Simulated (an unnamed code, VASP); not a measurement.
**Ba2HN in two plane-wave programs**

One calculation is typed for both programs; each brings its own data sets. How far apart do they land? The cell is taken from a series of runs on this material, whose earlier steps may have relaxed, scaled, displaced or heated it; both programs get it as it stands.

Main program and level: unnamed code; plane waves, with VASP 6.6.1 beside it; PBEsol.

### Step 1. Starting point

Symmetry: R-3m, No. 166, trigonal system. Conventional cell: a = 3.944 Å, b = 3.944 Å, c = 20.075 Å, α = 90.00°, β = 90.00°, γ = 120.00°. Nearest to Ba lie 3 N at 2.71 Å and 3 H at 2.95 Å. Nearest to N lie 6 Ba at 2.71 Å. H has 6 Ba at 2.95 Å nearest. Farther neighbours and most contacts between anions are not listed.

### Step 2. The unnamed code: single point, PBEsol, pair 1

The unnamed code runs on its default PAW (the set named soft_2) files.

A single point takes one fixed geometry, so differences don't come from the geometry; what else differs is listed under the comparison.

input.yaml reads:

```yaml
crystal:
  lattice:
    - [1.9719068368, 1.1384809431, 6.6915527086]
    - [-1.9719068368, 1.1384809431, 6.6915527086]
    - [0.0, -2.2769618862, 6.6915527086]
  atoms:
    - { symbol: Ba, position: [0.75996, 0.75996, 0.75996] }
    - { symbol: Ba, position: [0.24004, 0.24004, 0.24004] }
    - { symbol: "N", position: [0.5, 0.5, 0.5] }
    - { symbol: H, position: [0.0, 0.0, 0.0] }
kpoints:
  mp_grid: { grid: [7, 7, 7] }
scf:
  occupations: { method: fixed }
hamiltonian:
  xc: pbesol
  pseudopotentials: { kind: paw }
output:
  optics:
    e_range: [0, 14]
    de: 0.05
    sigma: 0.1
    nscf_kmesh: { grid: [8, 8, 8] }
    bands: { spectra_wanted_up_to: 14 }
```

Run with:

```bash
$ dft run input.yaml --threads 4 --pin off --max-ram 8192MiB --backend cpu --events-out ev --progress --plain --runs-dir out
```

Numbers of over 12 decimals in the logs are rounded to 6 here.

The log of the run:

```text
basis.fft_grid_basis auto: the FFT boxes are laid along the combinations [[1, 0, -1], [0, 1, -1], [0, 0, 1]] of the cell's own vectors, 3.944, 3.944 and 7.068 Å long. The dense box has 27×27×48 points. Along the cell's own vectors, as sized, it would have 48×48×48, 3.16 times as many. Of the 12 symmetry operations that the crystal satisfies within crystal.symmetry.tolerance (time reversal apart; of a slab, those that [...]
Engine: dft, x86_64-unknown-linux-gnu
Pseudopotentials: kind: paw
Pseudopotential: Ba, paw, valence charge 10, recommended cutoff 420 eV (normal), Ba.paw
Pseudopotential: N, paw, valence charge 5, recommended cutoff 420 eV (normal), N.paw
Pseudopotential: H, paw, valence charge 1, recommended cutoff 420 eV (normal), H.paw
Functional definition: PBEsol
  exchange = pbesol_x
  correlation = pbesol_c
Crystal: 4 atoms, lattice volume = 90.134 Å³
Basis set: ecut = 420 eV, 1775 PW (Γ), FFT grids on a1−a3, a2−a3, a3
Bands: 17, of which v1, the nominal top of the filled ones, is band 13 counted from 1 (12 counted from 0)
Symmetry: 12 space group operations
Space group: R-3m (ITA 166), of the structure as read, at distance tolerance 4.5e-5 Å
k-points: 44 of 343
Non-local potential: Ba, projectors of the file, l = 0: 3, l = 1: 2, l = 2: 2, l = 3: 2
Non-local potential: N, projectors of the file, l = 0: 2, l = 1: 2, l = 2: 1
Non-local potential: H, projectors of the file, l = 0: 2, l = 1: 1
PAW form: soft (Blöchl's): semilocal exchange-correlation on the pseudo side does not see the compensation charge
PAW frozen core: Ba, regenerated for the run's functional, and the local potential with it (the file was generated under x = pbe(κ = 0.804, μ = 0.219515), c = pbe(β = 0.066725))
PAW frozen core: N, regenerated for the run's functional, and the local potential with it (the file was generated under x = pbe(κ = 0.804, μ = 0.219515), c = pbe(β = 0.066725))
PAW one-centre angular grid: Ba, 194 points (default); XC on 64 Gauss nodes
PAW one-centre angular grid: N, 110 points (default); XC on 64 Gauss nodes
PAW one-centre angular grid: H, 110 points (default); XC on 64 Gauss nodes
Initial density: superposition of atomic densities (neutral atoms: chi_scale 0, normalization atom), corrected by the library's trained network
Initial wavefunctions: pseudopotential atomic-orbital guess
Functional: x = pbesol(κ = 0.804, μ = 0.123457), c = pbesol(β = 0.046)
SCF iter   1: F=—  HF=-12121.667726 eV  |F-HF|=—  |Δ(HF+E_count)|=         —  Δρ=9.71e-3  dr2=1.19e-1  ethr=1.77e-3  ⟨swp⟩=4.8  Hψ=3604  notcnv=0  defer=81
preconditioner: auto → none  [insulator: Δε(μ)=0.847 eV  Ē_g=10.814 eV  n_scr=16 (ndim 8)  ℏωp=18.3 eV  f_vac=0.000  ε∞_Penn≈3.9]
SCF iter   2: F=—  HF=-12121.700751 eV  |F-HF|=—  |Δ(HF+E_count)|=   3.30e-2  Δρ=1.48e-2  dr2=3.15e-1  ethr=4.57e-4  ⟨swp⟩=2.6  Hψ=1450  notcnv=0  defer=88  recentre
SCF iter   3: F=—  HF=-12121.648056 eV  |F-HF|=—  |Δ(HF+E_count)|=   5.27e-2  Δρ=2.11e-3  dr2=4.58e-3  ethr=4.57e-4  ⟨swp⟩=2.4  Hψ=1076  notcnv=0  defer=88
SCF iter   4: F=—  HF=-12121.647956 eV  |F-HF|=—  |Δ(HF+E_count)|=   9.99e-5  Δρ=5.96e-4  dr2=3.09e-4  ethr=1.76e-5  ⟨swp⟩=2.9  Hψ=1471  notcnv=0  defer=88
SCF iter   5: F=—  HF=-12121.647991 eV  |F-HF|=—  |Δ(HF+E_count)|=   3.50e-5  Δρ=1.58e-4  dr2=1.73e-5  ethr=1.19e-6  ⟨swp⟩=2.6  Hψ=1187  notcnv=0  defer=83
SCF iter   6: F=—  HF=-12121.647996 eV  |F-HF|=—  |Δ(HF+E_count)|=   5.58e-6  Δρ=3.74e-5  dr2=2.21e-6  ethr=6.66e-8  ⟨swp⟩=2.1  Hψ=1294  notcnv=0  defer=61
SCF iter   7: F=—  HF=-12121.647996 eV  |F-HF|=—  |Δ(HF+E_count)|=   2.99e-7  Δρ=1.17e-5  dr2=2.16e-7  ethr=8.50e-9  ⟨swp⟩=3.0  Hψ=1271  notcnv=0  defer=14
SCF iter   8: F=—  HF=-12121.647996 eV  |F-HF|=—  |Δ(HF+E_count)|=   4.26e-8  Δρ=1.31e-6  dr2=1.33e-9  ethr=8.32e-10  ⟨swp⟩=2.0  Hψ=1214  notcnv=0  defer=15
SCF iter   9: F=—  HF=-12121.647996 eV  |F-HF|=—  |Δ(HF+E_count)|=  7.82e-11  Δρ=2.22e-7  dr2=6.56e-11  ethr=5.13e-12  ⟨swp⟩=2.0  Hψ=1320  notcnv=0  defer=15
SCF iter  10: F=-12121.647996 eV  HF=-12121.647996 eV  |F-HF|=1.82e-12  |Δ(HF+E_count)|=  1.46e-11  Δρ=2.57e-8  dr2=5.55e-13  ethr=1.00e-12  ⟨swp⟩=5.3  Hψ=3490  notcnv=0
SCF 1 converged in 10 iterations: F = -12121.647996 eV  dr2 = 5.55e-13
  greatest PAW one-centre occupation: 0.957 electrons in one spin orbital (limit 2), on the Ba atom at site 1 (counted from 0), in its partial waves of l = 0
NSCF: frozen V_eff on 65 k-points
NSCF: frozen V_eff on 65 k-points
[...]
output.optics: what the bands over the 48 summed would add to eps1, eps2 and the energy-loss function is held between a lower and an upper bound (10 Lanczos steps). eps1, eps2 and their loss function (loss_summed_bands) are given on every row as the summed bands alone make them. Along an axis, on a row where the two bounds hold the loss function to about 1 % of the greater of itself and 0.5 % of |1/eps|, its cell (loss_completed) is given, with the completed eps1 and eps2 that it is formed of (a cell that is left empty reads nan in the table and null in the record). The two bounds hold it so along every axis on all 281 rows up to 14.000 eV. [rest of the remark cut]
SCF converged after 10 iterations
Free energy (F): -12121.647996 eV
Harris-Foulkes:  -12121.647996 eV  (|F-HF|=1.82e-12)
Internal energy: -12121.647996 eV  (E = F + TS)
E sigma→0 (E₀):  -12121.647996 eV
Fermi energy:    8.275128 eV
--- Per-component energies (eV) ---
  E_band       = -64.773614
  E_kinetic    = 481.112107
  E_local      = -865.587895  (includes V_loc(G=0)·N_el)
  E_nonlocal   = 164.601528
  E_hartree    = 304.486244
  E_xc         = -403.701275
  E_vxc        = -360.929708  (∫ρ·V_xc dr)
  E_paw        = -10403.404701  (= ΣΔE_a)
  E_vpaw       = -92.941158  (= ΣTr[D̂ρ^β])
  E_aug_tail   = -0.000982  (compensation charges beyond the density's cutoff)
  E_ewald      = -1399.483987
  E_core_change = 0.330965  (= ΣΔE_core)
  E_smearing   = -0.000000  (= −TS)
  E_closure    = 0.000000  (closes the sum)
  Σ components = -12121.647996   (vs F -12121.647996, Δ=0.00e0)
--- Band table (eV; the first three rows and the last of 44) ---
  k-point 0: bands = [... 9 lower, 5.4269, 6.6045, 7.4463, 7.4463, 11.4472, 11.5991, 11.8725, 11.8725]
  k-point 1: bands = [... 9 lower, 5.3813, 6.9443, 7.5551, 7.7378, 10.8284, 11.4243, 11.7722, 12.0977]
  k-point 2: bands = [... 9 lower, 5.6014, 7.4565, 7.7458, 7.8021, 10.1477, 10.9948, 11.6786, 12.6087]
  k-point 43: bands = [... 9 lower, 5.5077, 7.2967, 7.4590, 7.5623, 10.3862, 10.6522, 11.8964, 12.4207]
```

Wall time 3.2 min (4 threads of Intel Xeon at 2.50GHz (Skylake/Cascade Lake), shared host); peak memory 1.4 GiB.

### Step 3. VASP: single point, PBEsol, pair 1

The same cell, functional and mesh now go to VASP, with its own data sets.

Lines of VASP's logs that name or quote its potential files are left out.

INCAR reads:

```
SYSTEM = Ba2HN
PREC = Accurate
ENCUT = 520
EDIFF = 1E-06
NELM = 120
ISMEAR = 0
SIGMA = 0.01
LREAL = .FALSE.
ALGO = Normal
GGA = PS
NBANDS = 19
LORBIT = 11
LWAVE = .FALSE.
LCHARG = .FALSE.
ISIF = 2
LASPH = .TRUE.
GGA_COMPAT = .FALSE.
EFERMI = MIDGAP
KPAR = 2
```

POSCAR reads:

```
Ba2HN
1.0
    1.9719068368      1.1384809431      6.6915527086
   -1.9719068368      1.1384809431      6.6915527086
    0.0000000000     -2.2769618862      6.6915527086
Ba N H
2 1 1
Direct
    0.7599600000      0.7599600000      0.7599600000
    0.2400400000      0.2400400000      0.2400400000
    0.5000000000      0.5000000000      0.5000000000
    0.0000000000      0.0000000000      0.0000000000
```

KPOINTS reads:

```
Automatic mesh
0
Gamma
7 7 7
0 0 0
```

The projector-augmented-wave data sets are Ba_sv, N and H (PBE family, release 64).

Run with:

```bash
$ mpirun -np 2 vasp_std
```

The log of the run:

```text
[banner, memory and clock lines left out]
running    2 mpi-ranks, on    1 nodes
 distrk:  each k-point on    1 cores,    2 groups
 distr:  one band on    1 cores,    1 groups

 POSCAR found type information on POSCAR BaN H
 POSCAR found :  3 types and       4 ions
|                                                                             |
|               ----> ADVICE to this user running VASP <----                  |
|                                                                             |
|     You enforced a specific xc type in the INCAR file but a different       |
|     [... a line on the potential file left out ...]
|     I HOPE YOU KNOW WHAT YOU ARE DOING!                                     |
|                                                                             |

 LDA part: xc-table for (Slater+PW92), standard interpolation
 POSCAR, INCAR and KPOINTS ok, starting setup
 FFT: planning ... GRIDC
 FFT: planning ... GRID_SOFT
 FFT: planning ... GRID
 WAVECAR not read
 entering main loop
       N       E                     dE             d eps       ncg     rms          rms(c)
DAV:   1     0.163692993959E+03    0.16369E+03   -0.11733E+04  1672   0.119E+03
DAV:   2    -0.123401335145E+02   -0.17603E+03   -0.17095E+03  2463   0.236E+02
DAV:   3    -0.229927853384E+02   -0.10653E+02   -0.10608E+02  2027   0.631E+01
DAV:   4    -0.232851953388E+02   -0.29241E+00   -0.29218E+00  2593   0.853E+00
DAV:   5    -0.232876605166E+02   -0.24652E-02   -0.24646E-02  2052   0.771E-01    0.121E+01
DAV:   6    -0.188216175383E+02    0.44660E+01   -0.41766E+01  1883   0.279E+01    0.865E+00
DAV:   7    -0.183603923433E+02    0.46123E+00   -0.45126E+00  1883   0.979E+00    0.341E+00
DAV:   8    -0.182500570567E+02    0.11034E+00   -0.46826E-01  1860   0.402E+00    0.107E+00
DAV:   9    -0.182464362823E+02    0.36208E-02   -0.50065E-02  2330   0.119E+00    0.505E-01
DAV:  10    -0.182486722670E+02   -0.22360E-02   -0.10143E-02  1891   0.557E-01    0.142E-01
DAV:  11    -0.182484830586E+02    0.18921E-03   -0.28316E-03  2276   0.263E-01    0.492E-02
DAV:  12    -0.182485075065E+02   -0.24448E-04   -0.32318E-04  1970   0.115E-01    0.121E-02
DAV:  13    -0.182485117647E+02   -0.42582E-05   -0.15713E-05  2138   0.238E-02    0.121E-02
DAV:  14    -0.182485109144E+02    0.85028E-06   -0.24278E-06  1645   0.891E-03
   1 F= -.18248511E+02 E0= -.18248511E+02  d E =0.000000E+00
```

From OUTCAR (step 3):

```text
ion  position               nearest neighbor table
   1  0.760  0.760  0.760-   3 2.71   3 2.71   3 2.71   2 3.72   2 3.72   2 3.72   2 4.38   2 4.38
                             2 4.38
   2  0.240  0.240  0.240-   3 2.71   3 2.71   3 2.71   1 3.72   1 3.72   1 3.72   1 4.38   1 4.38
                             1 4.38
   3  0.500  0.500  0.500-   2 2.71   2 2.71   1 2.71   1 2.71   2 2.71   1 2.71
   4  0.000  0.000  0.000-

  LATTYP: Found a trigonal (rhomboedric) cell.
 ALAT       =     7.0683401929
 COS(alpha) =     0.8443432731

 Subroutine GETGRP returns: Found 12 space group operations
 (whereof 12 operations were pure point group operations)

The static configuration has the point symmetry D_3d.

 Found     44 irreducible k-points:

   k-points           NKPTS =     44   k-points in BZ     NKDIM =     44   number of bands    NBANDS=     19

   dimension x,y,z NGX =    54 NGY =   54 NGZ =   54
   dimension x,y,z NGXF=   108 NGYF=  108 NGZF=  108

   ENCUT  =  520.0 eV  38.22 Ry    6.18 a.u.  13.14 13.14 13.14*2*pi/ulx,y,z

   NELECT =      26.0000    total number of electrons

 k-points in reciprocal lattice and weights: Automatic mesh
   0.00000000  0.00000000  0.00000000       0.003
   0.14285714  0.00000000  0.00000000       0.017
   0.28571429  0.00000000  0.00000000       0.017
   0.42857143  0.00000000  0.00000000       0.017
   0.14285714  0.14285714  0.00000000       0.017
   0.28571429  0.14285714 -0.00000000       0.035
   0.42857143  0.14285714  0.00000000       0.035
  -0.42857143  0.14285714 -0.00000000       0.035
  -0.28571429  0.14285714  0.00000000       0.035
[...]
0.42857143  0.42857143  0.42857143       0.006
  -0.42857143  0.42857143  0.42857143       0.017

 average (electrostatic) potential at core
       1 -36.3754       2 -36.3754       3 -63.9810       4 -31.8857

 E-fermi :   2.6657

 k-point     1 :       0.0000    0.0000    0.0000
  band No.  band energies     occupation
    ...
      9      -7.6660      2.00000
     10      -0.6509      2.00000
     11       0.4971      2.00000
     12       1.3805      2.00000
     13       1.3805      2.00000
     14       5.5078      0.00000
     15       5.5930      0.00000
     16       5.7401      0.00000
     17       5.7401      0.00000
     18       7.1016      0.00000
    ...

 k-point     2 :       0.1429    0.0000    0.0000
  band No.  band energies     occupation
    ...
      9      -7.4711      2.00000
     10      -0.7052      2.00000
     11       0.8464      2.00000
     12       1.4928      2.00000
     13       1.6799      2.00000
     14       4.8004      0.00000
     15       5.3998      0.00000
     16       5.7367      0.00000
     17       5.9957      0.00000
     18       6.5963      0.00000
    ...

 k-point     3 :       0.2857    0.0000    0.0000
  band No.  band energies     occupation
    ...
      9      -7.4003      2.00000
     10      -0.4856      2.00000
     11       1.3715      2.00000
     12       1.6808      2.00000
     13       1.7210      2.00000
     14       4.0562      0.00000
     15       4.9232      0.00000
     16       5.7513      0.00000
     17       6.5695      0.00000
     18       6.6104      0.00000
    ...

  Total        1.2499813      1.2499813      1.6544639      0.0000000      0.0000000      0.0000000
  in kB       22.2189633     22.2189633     29.4088184      0.0000000      0.0000000      0.0000000
  external PRESSURE =      24.6155816 kB  Pullay stress =       0.0000000 kB

  energy-cutoff  :      520.00
  volume of cell :       90.13
      direct lattice vectors                 reciprocal lattice vectors
     1.971906837  1.138480943  6.691552709     0.253561675  0.146393901  0.049814049
    -1.971906837  1.138480943  6.691552709    -0.253561675  0.146393901  0.049814049
     0.000000000 -2.276961886  6.691552709     0.000000000 -0.292787802  0.049814049

 POSITION                                       TOTAL-FORCE (eV/Angst)
 -----------------------------------------------------------------------------------
      0.00000      0.00000     15.25594         0.000000     -0.000000     -0.339227
      0.00000      0.00000      4.81872         0.000000     -0.000000      0.339227
      0.00000      0.00000     10.03733        -0.000000      0.000000      0.000000
      0.00000      0.00000      0.00000         0.000000     -0.000000      0.000000
 -----------------------------------------------------------------------------------
    total drift:                               -0.000000     -0.000000     -0.000000

  FREE ENERGIE OF THE ION-ELECTRON SYSTEM (eV)
  ---------------------------------------------------
  free  energy   TOTEN  =       -18.2485109144 eV

  energy  without entropy=      -18.2485109144  energy(sigma->0) =      -18.24851091

 total charge
# of ion       s       p       d       tot
------------------------------------------
    1        2.033   5.569   0.434   8.036
    2        2.033   5.569   0.434   8.036
    3        1.256   2.306   0.000   3.562
    4        0.491   0.001   0.000   0.492
--------------------------------------------------
tot          5.814  13.446   0.867  20.127

[... 3 further parts left out ...]
```

The gap is read on the k-mesh alone, so it is an upper bound where the band edges lie off the mesh. Harder data sets than Ba_sv exist (the GW ones), and pressures, volumes and forces can shift noticeably with them. The PAW data sets were made with PBE, which is usual practice but a small mismatch for other functionals.

### Step 4. Differences

Known differences besides the potentials themselves: fixed occupations in the unnamed code, narrow Gaussian smearing in VASP; the cutoff is 420 eV in the unnamed code and 520 eV in VASP; the unnamed code makes its cores anew for this functional, VASP keeps those of its PBE data sets. Total energies have different zeros and are not compared.

Both answers:

| quantity | unnamed code | VASP | difference |
| --- | --- | --- | --- |
| gap on the k mesh (eV) | 1.007 | 0.973 | +0.035 |

A gap on the mesh is an upper bound, since the band edges may lie between its points.

### Step 5. VASP: single point, PBEsol, pair 2

With cell and atoms fixed, the geometry can't cause a difference; cores, projectors, grids and the points listed under the comparison can. The cell compared in this pair holds 92.05 Å³, against 90.13 Å³ for the pair before.

INCAR is that of step 3.

POSCAR reads:

```
Ba2HN
1.0
    1.9857939623      1.1464986787      6.7386778719
   -1.9857939623      1.1464986787      6.7386778719
    0.0000000000     -2.2929973574      6.7386778719
Ba N H
2 1 1
Direct
    0.7599600000      0.7599600000      0.7599600000
    0.2400400000      0.2400400000      0.2400400000
    0.5000000000      0.5000000000      0.5000000000
    0.0000000000      0.0000000000      0.0000000000
```

KPOINTS is that of step 3.

Run with:

```bash
$ mpirun -np 2 vasp_std
```

The log of the run:

```text
[banner, memory and clock lines left out]
running    2 mpi-ranks, on    1 nodes
[...]
[... a notice as in an earlier step ...]

 LDA part: xc-table for (Slater+PW92), standard interpolation
 POSCAR, INCAR and KPOINTS ok, starting setup
[...]
entering main loop
       N       E                     dE             d eps       ncg     rms          rms(c)
DAV:   1     0.163063199253E+03    0.16306E+03   -0.11624E+04  1672   0.118E+03
DAV:   2    -0.117767711894E+02   -0.17484E+03   -0.16997E+03  2410   0.234E+02
DAV:   3    -0.229344157663E+02   -0.11158E+02   -0.11106E+02  2089   0.640E+01
DAV:   4    -0.232522608155E+02   -0.31785E+00   -0.31758E+00  2633   0.896E+00
[...]
DAV:  12    -0.182712759921E+02   -0.27258E-04   -0.34969E-04  1984   0.119E-01    0.126E-02
DAV:  13    -0.182712792210E+02   -0.32288E-05   -0.17241E-05  2134   0.250E-02    0.122E-02
DAV:  14    -0.182712783699E+02    0.85108E-06   -0.28432E-06  1739   0.961E-03
   1 F= -.18271278E+02 E0= -.18271278E+02  d E =0.000000E+00
```

Parts of OUTCAR (step 5):

```text
  Total        0.6132337      0.6132337      0.9637292      0.0000000      0.0000000      0.0000000
  in kB       10.6734028     10.6734028     16.7738171      0.0000000      0.0000000      0.0000000
  external PRESSURE =      12.7068742 kB  Pullay stress =       0.0000000 kB

 POSITION                                       TOTAL-FORCE (eV/Angst)
 -----------------------------------------------------------------------------------
      0.00000      0.00000     15.36338         0.000000     -0.000000     -0.198806
      0.00000      0.00000      4.85266         0.000000      0.000000      0.198806
      0.00000      0.00000     10.10802        -0.000000     -0.000000     -0.000000
      0.00000      0.00000      0.00000         0.000000     -0.000000     -0.000000
 -----------------------------------------------------------------------------------
    total drift:                               -0.000000     -0.000000     -0.000000

  FREE ENERGIE OF THE ION-ELECTRON SYSTEM (eV)
  ---------------------------------------------------
  free  energy   TOTEN  =       -18.2712783699 eV

  energy  without entropy=      -18.2712783699  energy(sigma->0) =      -18.27127837

[... 1 part as in an earlier step ...]

[... 2 further parts left out ...]
[key lines of the parts left out:]
E-fermi :   2.5752
```

The run ends at a pressure of 1.27 GPa, with forces up to 0.20 eV/Å.

(Continued in part 2 of 2.)

[Lines on the potential files, build, host, timing and source positions are cut from VASP's logs without a mark.]

[Logs are printed without paths, hosts, clocks, repeated set-up lines and the standing remarks that a program may print on its own settings, such as how far it seeks lower states.]

[Hosts, paths, dates, database ids (printed as entryN), source tags and the programs' standing remarks are cut or masked in the printed files.]

[VASP runs that did not converge can be left out without a line of their own.]
